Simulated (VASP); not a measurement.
# Vibrations of ZrSe3: a test of the settings

Aim: test the modes of ZrSe3 against the numerical settings. The starting structure is a measured crystal structure from the Crystallography Open Database.

Calculated with VASP 6.6.1; Kohn-Sham DFT with plane waves and PAW; LDA.

### 1. The starting structure

It takes space group P2_1/m (No. 11, monoclinic). The conventional cell has a = 5.411 Å, b = 3.749 Å, c = 9.444 Å, α = 90.00°, β = 97.48°, γ = 90.00°. Nearest to Zr lie 8 Se at 2.72 to 2.87 Å. Nearest to Se lie 1 Se at 2.34 Å and 2 Zr at 2.74 Å. Se has 1 Se at 2.34 Å and 2 Zr at 2.73 Å nearest. Nearest to Se lie 4 Zr at 2.72 to 2.87 Å. Farther neighbours and most contacts between anions are not listed.

Coordinates:

```xyz
8
Lattice="5.4109 0.0000 0.0000 0.0000 3.7488 0.0000 -1.2294 0.0000 9.3636" Properties=species:S:1:pos:R:3 pbc="T T T"
Zr    3.4459    2.8116    3.2211
Zr    0.7356    0.9372    6.1425
Se   -0.4156    2.8116    7.7812
Se    4.5971    0.9372    1.5825
Se    1.9280    2.8116    7.7344
Se    2.2535    0.9372    1.6293
Se    0.7395    2.8116    4.1762
Se    3.4420    0.9372    5.1875
```

### 2. Reference modes

The cell comes from a relaxation at this level, not shown (176.77 Å³).

The input, INCAR:

```
SYSTEM = ZrSe3
PREC = Accurate
ENCUT = 450
EDIFF = 1E-08
NELM = 100
ISMEAR = 0
SIGMA = 0.03
LREAL = .FALSE.
ALGO = Normal
GGA = CA
NBANDS = 38
LASPH = .TRUE.
LORBIT = 11
LWAVE = .FALSE.
LCHARG = .FALSE.
KPAR = 8
IBRION = 6
NFREE = 2
POTIM = 0.015
NSW = 1
ISIF = 2
```

The input, POSCAR:

```
ZrSe3
1.0
    5.2978087181      0.0000000000      0.0625754256
    0.0000000000      3.6471083531      0.0000000000
   -1.0958858545      0.0000000000      9.1357808510
Zr Se
2 6
Direct
    0.7192777781      0.7500000000      0.3354157538
    0.2807222219      0.2500000000      0.6645842462
    0.0850133042      0.7500000000      0.8372735349
    0.9149866958      0.2500000000      0.1627264651
    0.5438122484      0.7500000000      0.8339500513
    0.4561877516      0.2500000000      0.1660499487
    0.2387392922      0.7500000000      0.4415164931
    0.7612607078      0.2500000000      0.5584835069
```

The input, KPOINTS:

```
Automatic mesh
0
Gamma
4 6 4
0 0 0
```

PAW data sets: Zr_sv and Se (LDA family, release 64).

Run with:

```bash
$ mpirun -np 8 vasp_std
```

Output:

```text
[banner, memory and clock lines left out]
running    8 mpi-ranks, on    1 nodes
 distrk:  each k-point on    1 cores,    8 groups
 distr:  one band on    1 cores,    1 groups

 POSCAR found type information on POSCAR ZrSe
 POSCAR found :  2 types and       8 ions
|                                                                             |
|           W    W    AA    RRRRR   N    N  II  N    N   GGGG   !!!           |
|           W    W   A  A   R    R  NN   N  II  NN   N  G    G  !!!           |
|           W    W  A    A  R    R  N N  N  II  N N  N  G       !!!           |
|           W WW W  AAAAAA  RRRRR   N  N N  II  N  N N  G  GGG   !            |
|           WW  WW  A    A  R   R   N   NN  II  N   NN  G    G                |
|           W    W  A    A  R    R  N    N  II  N    N   GGGG   !!!           |
|                                                                             |
|     For optimal performance we recommend to set                             |
|       NCORE = 2 up to number-of-cores-per-socket                            |
|     NCORE specifies how many cores store one orbital (NPAR=cpu/NCORE).      |
|     This setting can greatly improve the performance of VASP for DFT.       |
|     The default, NCORE=1 might be grossly inefficient on modern             |
|     multi-core architectures or massively parallel machines. Do your        |
|     Unfortunately you need to use the default for GW and RPA                |
|     calculations (for HF NCORE is supported but not extensively tested      |
|     yet).                                                                   |
|                                                                             |

 LDA part: xc-table for (Slater(with rela. corr.)+CA(PZ))
 , standard interpolation
 POSCAR, INCAR and KPOINTS ok, starting setup
 FFT: planning ... GRIDC
 FFT: planning ... GRID_SOFT
 FFT: planning ... GRID
 WAVECAR not read
 entering main loop
       N       E                     dE             d eps       ncg     rms          rms(c)
DAV:   1     0.430162130152E+03    0.43016E+03   -0.26401E+04  3048   0.129E+03
DAV:   2    -0.160683937086E+02   -0.44623E+03   -0.43473E+03  3714   0.322E+02
DAV:   3    -0.522579981704E+02   -0.36190E+02   -0.35775E+02  4404   0.803E+01
DAV:   4    -0.546520797148E+02   -0.23941E+01   -0.23892E+01  4656   0.171E+01
DAV:   5    -0.547480055303E+02   -0.95926E-01   -0.95914E-01  4150   0.266E+00    0.219E+01
DAV:   6    -0.524634498604E+02    0.22846E+01   -0.72991E+00  3554   0.114E+01    0.932E+00
DAV:   7    -0.523281123320E+02    0.13534E+00   -0.95291E-01  4376   0.392E+00    0.353E+00
DAV:   8    -0.523161257901E+02    0.11987E-01   -0.12698E-01  3984   0.149E+00    0.809E-01
DAV:   9    -0.523148601514E+02    0.12656E-02   -0.13803E-02  3732   0.577E-01    0.323E-01
DAV:  10    -0.523145897432E+02    0.27041E-03   -0.23384E-03  4342   0.243E-01    0.873E-02
DAV:  11    -0.523145999498E+02   -0.10207E-04   -0.27064E-04  3578   0.768E-02    0.258E-02
DAV:  12    -0.523145973225E+02    0.26272E-05   -0.20910E-05  4220   0.174E-02    0.105E-02
DAV:  13    -0.523145975236E+02   -0.20112E-06   -0.42220E-06  3690   0.109E-02    0.406E-03
DAV:  14    -0.523145975413E+02   -0.17659E-07   -0.37769E-07  4096   0.273E-03    0.105E-03
DAV:  15    -0.523145975418E+02   -0.47567E-09   -0.10028E-07  3874   0.149E-03    0.473E-04
DAV:  16    -0.523145975415E+02    0.28649E-09   -0.16238E-08  2230   0.655E-04
   1 F= -.52314598E+02 E0= -.52313378E+02  d E =-.243904E-02
[... from here on, the cycles between the ionic steps are left out ...]
   2 F= -.52313254E+02 E0= -.52312038E+02  d E =-.243210E-02
   3 F= -.52313228E+02 E0= -.52312007E+02  d E =-.244174E-02
   4 F= -.52313420E+02 E0= -.52312200E+02  d E =-.243890E-02
   5 F= -.52313420E+02 E0= -.52312200E+02  d E =-.243891E-02
   6 F= -.52313030E+02 E0= -.52311802E+02  d E =-.245628E-02
   7 F= -.52313006E+02 E0= -.52311795E+02  d E =-.242150E-02
   8 F= -.52313837E+02 E0= -.52312607E+02  d E =-.245851E-02
   9 F= -.52313889E+02 E0= -.52312708E+02  d E =-.236179E-02
  10 F= -.52314189E+02 E0= -.52312971E+02  d E =-.243612E-02
  11 F= -.52314189E+02 E0= -.52312971E+02  d E =-.243611E-02
  12 F= -.52314166E+02 E0= -.52312944E+02  d E =-.244363E-02
  13 F= -.52314128E+02 E0= -.52312947E+02  d E =-.236298E-02
  14 F= -.52313871E+02 E0= -.52312679E+02  d E =-.238370E-02
  15 F= -.52313840E+02 E0= -.52312628E+02  d E =-.242258E-02
  16 F= -.52314181E+02 E0= -.52312967E+02  d E =-.242790E-02
  17 F= -.52314181E+02 E0= -.52312967E+02  d E =-.242790E-02
  18 F= -.52314045E+02 E0= -.52312844E+02  d E =-.240143E-02
  19 F= -.52314102E+02 E0= -.52312878E+02  d E =-.244776E-02
  20 F= -.52313730E+02 E0= -.52312505E+02  d E =-.244967E-02
  21 F= -.52313695E+02 E0= -.52312484E+02  d E =-.242103E-02
  22 F= -.52314076E+02 E0= -.52312856E+02  d E =-.243838E-02
  23 F= -.52314076E+02 E0= -.52312856E+02  d E =-.243838E-02
  24 F= -.52313554E+02 E0= -.52312329E+02  d E =-.244980E-02
 Finite differences progress:
  Degree of freedom:  12/ 12
  Displacement:        1/  2
  Total:              23/ 24
 bond charge predicted
       N       E                     dE             d eps       ncg     rms          rms(c)
DAV:   1    -0.523109676280E+02    0.25866E-02   -0.81833E-01  3120   0.278E+00    0.379E-01
DAV:   2    -0.523136725181E+02   -0.27049E-02   -0.33237E-02  3728   0.580E-01    0.145E-01
DAV:   3    -0.523136148499E+02    0.57668E-04   -0.10407E-03  4076   0.120E-01    0.964E-02
DAV:   4    -0.523135829409E+02    0.31909E-04   -0.17172E-04  3752   0.495E-02    0.366E-02
DAV:   5    -0.523135830766E+02   -0.13575E-06   -0.29859E-05  3600   0.213E-02    0.614E-03
DAV:   6    -0.523135821971E+02    0.87948E-06   -0.53426E-06  3816   0.954E-03    0.444E-03
DAV:   7    -0.523135821748E+02    0.22362E-07   -0.74826E-07  3992   0.307E-03    0.198E-03
DAV:   8    -0.523135821584E+02    0.16361E-07   -0.77860E-08  3664   0.111E-03    0.869E-04
DAV:   9    -0.523135821575E+02    0.96497E-09   -0.12681E-08  2406   0.485E-04
  25 F= -.52313582E+02 E0= -.52312369E+02  d E =-.242618E-02
 Finite differences progress:
  Degree of freedom:  12/ 12
  Displacement:        2/  2
  Total:              24/ 24
```

The job ended after 4.2 min (8 MPI ranks of Intel Xeon 6975P-C (Granite Rapids), shared host; peak memory 4.3 GiB; 34 min of CPU time).

The logs omit lines about the potential files and the build; timing stands in the text.

(Continued in part 2 of 3.)

[Lines on the potential files, build, host, timing and source positions are cut from VASP's logs without a mark.]

[Logs are printed without paths, hosts, clocks, repeated set-up lines and the standing remarks that a program may print on its own settings, such as how far it seeks lower states.]

[Hosts, paths, dates, database ids (printed as entryN), source tags and the programs' standing remarks are cut or masked in the printed files.]
